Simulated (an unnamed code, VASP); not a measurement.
# Cross-check of SrAs2Pd2 between VASP and the unnamed code, part 2 of 2

Wanted: the spread between two codes on one cell, functional and k mesh. The cell is taken from a series of runs on this material, whose earlier steps may have relaxed, scaled, displaced or heated it; both programs get it as it stands.

VASP 6.6.1 and the unnamed code.

So far: Starting point; the unnamed code: relaxation of cell and atoms, PBEsol.

**3. VASP: relaxation of cell and atoms, PBEsol**

Level of this step: PBEsol; plane waves and PAW (Sr_sv, As, Pd) (VASP).

The same cell, functional, mesh and smearing now go to VASP, with its own data sets.

Lines of VASP's logs that name or quote its potential files are left out.

INCAR

```
SYSTEM = SrAs2Pd2
PREC = Accurate
ENCUT = 500
EDIFF = 1E-07
NELM = 120
ISMEAR = 1
SIGMA = 0.2
LREAL = .FALSE.
ALGO = Normal
GGA = PS
NBANDS = 26
LASPH = .TRUE.
LORBIT = 11
LWAVE = .FALSE.
LCHARG = .FALSE.
ISIF = 3
IBRION = 2
NSW = 80
EDIFFG = -0.005
GGA_COMPAT = .FALSE.
NELMIN = 4
KPAR = 2
```

POSCAR

```
SrAs2Pd2
1.0
   -2.1778270000      2.1778270000      5.1003920000
    2.1778270000     -2.1778270000      5.1003920000
    2.1778270000      2.1778270000     -5.1003920000
Sr As Pd
1 2 2
Direct
    0.0000000000      0.0000000000      0.0000000000
    0.6242174621      0.6242174621      0.0000000000
    0.3757825379      0.3757825379      0.0000000000
    0.7500000000      0.2500000000      0.5000000000
    0.2500000000      0.7500000000      0.5000000000
```

KPOINTS

```
Automatic mesh
0
Gamma
10 10 10
0 0 0
```

The projector-augmented-wave data sets are Sr_sv, As and Pd (PBE family, release 64).

Started as:

```
mpirun -np 2 vasp_std
```

Numbers of over 12 decimals in the logs are rounded to 6 here.

The log of the run:

```text
[banner, memory and clock lines left out]
running    2 mpi-ranks, on    1 nodes
 distrk:  each k-point on    1 cores,    2 groups
 distr:  one band on    1 cores,    1 groups

 POSCAR found type information on POSCAR SrAsPd
 POSCAR found :  3 types and       5 ions
|                                                                             |
|               ----> ADVICE to this user running VASP <----                  |
|                                                                             |
|     You enforced a specific xc type in the INCAR file but a different       |
|     [... a line on the potential file left out ...]
|     I HOPE YOU KNOW WHAT YOU ARE DOING!                                     |
|                                                                             |

 LDA part: xc-table for (Slater+PW92), standard interpolation
 POSCAR, INCAR and KPOINTS ok, starting setup
 FFT: planning ... GRIDC
 FFT: planning ... GRID_SOFT
 FFT: planning ... GRID
 WAVECAR not read
 entering main loop
       N       E                     dE             d eps       ncg     rms          rms(c)
DAV:   1     0.218296732938E+03    0.21830E+03   -0.18960E+04  5304   0.139E+03
DAV:   2    -0.168040459579E+02   -0.23510E+03   -0.22852E+03  5796   0.289E+02
DAV:   3    -0.283286320556E+02   -0.11525E+02   -0.11337E+02  7414   0.572E+01
DAV:   4    -0.286397338195E+02   -0.31110E+00   -0.31042E+00  7772   0.813E+00
DAV:   5    -0.286434234605E+02   -0.36896E-02   -0.36887E-02  7332   0.849E-01    0.239E+01
DAV:   6    -0.281651036458E+02    0.47832E+00   -0.48171E+00  6146   0.162E+01    0.117E+01
DAV:   7    -0.280366934952E+02    0.12841E+00   -0.15988E+00  6176   0.105E+01    0.642E+00
DAV:   8    -0.279634900177E+02    0.73203E-01   -0.21228E-01  6042   0.376E+00    0.891E-01
DAV:   9    -0.279614573346E+02    0.20327E-02   -0.25613E-02  6382   0.102E+00    0.234E-01
DAV:  10    -0.279614513668E+02    0.59678E-05   -0.32020E-03  6954   0.401E-01    0.943E-02
DAV:  11    -0.279614710399E+02   -0.19673E-04   -0.22467E-04  7366   0.103E-01    0.317E-02
DAV:  12    -0.279614688484E+02    0.21915E-05   -0.26373E-05  6282   0.404E-02    0.627E-03
DAV:  13    -0.279614692465E+02   -0.39810E-06   -0.27802E-06  6826   0.943E-03    0.217E-03
DAV:  14    -0.279614692686E+02   -0.22164E-07   -0.27508E-07  5594   0.307E-03
   1 F= -.27961469E+02 E0= -.27961999E+02  d E =-.279615E+02
[...]
2 F= -.27961790E+02 E0= -.27962319E+02  d E =-.320500E-03
[...]
3 F= -.27961979E+02 E0= -.27962509E+02  d E =-.509800E-03
[...]
4 F= -.27962072E+02 E0= -.27962611E+02  d E =-.932641E-04
 trial-energy change:   -0.000093  1 .order   -0.000092   -0.000141   -0.000043
 step:   1.2984(harm=  1.3378)  dis= 0.00210  next Energy=   -27.962081 (dE=-0.102E-03)
 bond charge predicted
       N       E                     dE             d eps       ncg     rms          rms(c)
DAV:   1    -0.279620922282E+02   -0.19849E-04   -0.13156E-03  5536   0.209E-01    0.248E-02
DAV:   2    -0.279620862383E+02    0.59899E-05   -0.47406E-05  6604   0.416E-02    0.117E-02
DAV:   3    -0.279620834502E+02    0.27880E-05   -0.46004E-06  6448   0.168E-02    0.542E-03
DAV:   4    -0.279620828161E+02    0.63409E-06   -0.18743E-06  6566   0.893E-03    0.173E-03
DAV:   5    -0.279620827764E+02    0.39712E-07   -0.17130E-07  4702   0.248E-03
   5 F= -.27962083E+02 E0= -.27962625E+02  d E =-.103707E-03
 curvature:  -0.71 expect dE=-0.402E-06 dE for cont linesearch -0.143E-06
 trial: gam=-0.02451 g(F)=  0.353E-06 g(S)=  0.212E-06 ort = 0.573E-05 (trialstep = 0.999E+00)
 search vector abs. value=  0.383E-06
 reached required accuracy - stopping structural energy minimisation
```

OUTCAR, selected parts (step 3):

```text
ion  position               nearest neighbor table
   1  0.000  0.000  0.000-   2 3.33   2 3.33   2 3.33   3 3.33   3 3.33   3 3.33   2 3.33   3 3.33
                             5 3.35   4 3.35   5 3.35   4 3.35   4 3.35   4 3.35   5 3.35   5 3.35
   2  0.624  0.624  0.000-   5 2.53   4 2.53   4 2.53   5 2.53   3 2.53   1 3.33   1 3.33   1 3.33
                             1 3.33   1 3.83
   3  0.376  0.376  0.000-   5 2.53   4 2.53   4 2.53   5 2.53   2 2.53   1 3.33   1 3.33   1 3.33
                             1 3.33   1 3.83
   4  0.750  0.250  0.500-   3 2.53   2 2.53   3 2.53   2 2.53   5 3.08   5 3.08   5 3.08   5 3.08
                             1 3.35   1 3.35   1 3.35   1 3.35
   5  0.250  0.750  0.500-   3 2.53   2 2.53   3 2.53   2 2.53   4 3.08   4 3.08   4 3.08   4 3.08
                             1 3.35   1 3.35   1 3.35   1 3.35

  LATTYP: Found a body centered tetragonal cell.
 ALAT       =     4.3556540000
 C/A-ratio  =     2.3419638015

 Subroutine GETGRP returns: Found 16 space group operations
 (whereof 16 operations were pure point group operations)

The static configuration has the point symmetry D_4h.

 Found    102 irreducible k-points:

   k-points           NKPTS =    102   k-points in BZ     NKDIM =    102   number of bands    NBANDS=     26

   dimension x,y,z NGX =    48 NGY =   48 NGZ =   48
   dimension x,y,z NGXF=    96 NGYF=   96 NGZF=   96

   ENCUT  =  500.0 eV  36.75 Ry    6.06 a.u.  10.86 10.86 10.86*2*pi/ulx,y,z

   NELECT =      40.0000    total number of electrons

 k-points in reciprocal lattice and weights: Automatic mesh
   0.00000000  0.00000000  0.00000000       0.001
   0.10000000  0.00000000  0.00000000       0.008
   0.20000000  0.00000000  0.00000000       0.008
   0.30000000  0.00000000  0.00000000       0.008
   0.40000000  0.00000000 -0.00000000       0.008
   0.50000000  0.00000000  0.00000000       0.004
   0.10000000  0.10000000  0.00000000       0.008
   0.20000000  0.10000000  0.00000000       0.016
   0.30000000  0.10000000 -0.00000000       0.016
[...]
-0.40000000 -0.40000000  0.40000000       0.002
   0.50000000  0.50000000  0.50000000       0.001

 average (electrostatic) potential at core
       1 -34.0268       2 -48.1835       3 -48.1835       4 -73.9604       5 -73.9604

 E-fermi :   6.6599

 k-point     1 :       0.0000    0.0000    0.0000
  band No.  band energies     occupation
    ...
     15       4.2007      2.00000
     16       4.4046      2.00000
     17       5.1591      2.00000
     18       5.1591      2.00000
     19       5.3077      2.00000
     20       7.2511     -0.00024
     21       7.2511     -0.00024
     22       7.3664     -0.00001
     23       8.6496     -0.00000
     24      10.5948     -0.00000
    ...

 k-point     2 :       0.1000    0.0000    0.0000
  band No.  band energies     occupation
    ...
     16       4.3396      2.00000
     17       4.8108      2.00000
     18       4.9467      2.00000
     19       5.6861      2.00000
     20       6.6910      0.74087
     21       7.1849     -0.00130
     22       7.9352     -0.00000
     23       8.9778     -0.00000
     24      10.6089     -0.00000
     25      10.9565      0.00000
    ...

 k-point     3 :       0.2000    0.0000    0.0000
  band No.  band energies     occupation
    ...
     16       4.2061      2.00000
     17       4.4387      2.00000
     18       4.5517      2.00000
     19       6.0776      2.00030
     20       6.3441      2.04805
     21       7.1200     -0.00539
     22       8.4486     -0.00000
     23       9.6329     -0.00000
     24      10.2982     -0.00000
     25      11.1071      0.00000
    ...

  Total        0.0030570      0.0030570      0.0018136      0.0000000      0.0000000      0.0000000
  in kB        0.0504010      0.0504010      0.0299008      0.0000000      0.0000000      0.0000000
  external PRESSURE =       0.0435676 kB  Pullay stress =       0.0000000 kB

  energy-cutoff  :      500.00
  volume of cell :       97.18
      direct lattice vectors                 reciprocal lattice vectors
    -2.179616596  2.179616596  5.113799048     0.000000000  0.229398143  0.097774667
     2.179616596 -2.179616596  5.113799048     0.229398143  0.000000000  0.097774667
     2.179616596  2.179616596 -5.113799048     0.229398143  0.229398143  0.000000000

 POSITION                                       TOTAL-FORCE (eV/Angst)
 -----------------------------------------------------------------------------------
     -0.00000      0.00000      0.00000         0.000000      0.000000     -0.000000
      0.00000      0.00000      6.38691         0.000000      0.000000      0.001914
      0.00000      0.00000      3.84068        -0.000000     -0.000000     -0.001914
     -0.00000      2.17962      2.55690         0.000000      0.000000     -0.000000
      2.17962     -0.00000      2.55690         0.000000      0.000000     -0.000000
 -----------------------------------------------------------------------------------
    total drift:                                0.000000     -0.000000      0.000000

  FREE ENERGIE OF THE ION-ELECTRON SYSTEM (eV)
  ---------------------------------------------------
  free  energy   TOTEN  =       -27.9620827764 eV

  energy  without entropy=      -27.9637095855  energy(sigma->0) =      -27.96262505

 reached required accuracy - stopping structural energy minimisation

 total charge
# of ion       s       p       d       tot
------------------------------------------
    1        2.008   5.747   0.249   8.005
    2        1.221   1.458   0.076   2.755
    3        1.221   1.458   0.076   2.755
    4        0.451   0.497   8.628   9.577
    5        0.451   0.497   8.628   9.577
--------------------------------------------------
tot          5.353   9.657  17.657  32.667

[... 3 further parts left out ...]
```

CONTCAR:

```
SrAs2Pd2
   1.00000000000000
    -2.1796165958078224    2.1796165958078224    5.1137990481139193
     2.1796165958078224   -2.1796165958078224    5.1137990481139193
     2.1796165958078224    2.1796165958078224   -5.1137990481139193
  Sr              As              Pd
     1     2     2
Direct
     0.0000000000000000    0.0000000000000000    0.0000000000000000
     0.6244784705634611    0.6244784705634611    0.0000000000000000
     0.3755215294365390    0.3755215294365390    0.0000000000000000
     0.7500000000000000    0.2500000000000000    0.5000000000000000
     0.2500000000000000    0.7500000000000000    0.5000000000000000
```

**4. Comparison**

Known differences besides the potentials themselves: the data sets hold 76 valence electrons in the unnamed code (on its PAW soft_1 files) and 40 in VASP; the cutoff is 420 eV in the unnamed code and 500 eV in VASP; the unnamed code makes its cores anew for this functional, VASP keeps those of its PBE data sets; the unnamed code adds a Pulay correction to the stress that steers its cell, VASP none. Total energies have different zeros and are not compared.

The two programs side by side:

```
                                         quantity  unnamed  VASP  difference
                                      volume (Å³)   96.86  97.18     -0.33 %
edge a after relaxation, in the typed setting (Å)   5.963  5.971     -0.13 %
```

**5. Summary of results**

```
difference in volume (relaxation of cell and atoms, PBEsol) : -0.33 %
```

The difference in volume is -0.33 % (relaxation of cell and atoms, PBEsol), within the 1.2 % picked in this series as the mark of a large difference, as far as the stopping tolerances let one tell. The data sets hold unlike numbers of valence electrons (76 in the unnamed code and 40 in VASP), so part of the differences may come from the potentials. 1 further pair of this series is not shown here. How closely two codes agree says nothing of how well the functional describes the real material.

[Lines on the potential files, build, host, timing and source positions are cut from VASP's logs without a mark.]

[Logs are printed without paths, hosts, clocks, repeated set-up lines and the standing remarks that a program may print on its own settings, such as how far it seeks lower states.]

[Hosts, paths, dates, database ids (printed as entryN), source tags and the programs' standing remarks are cut or masked in the printed files.]

[VASP runs that did not converge can be left out without a line of their own.]
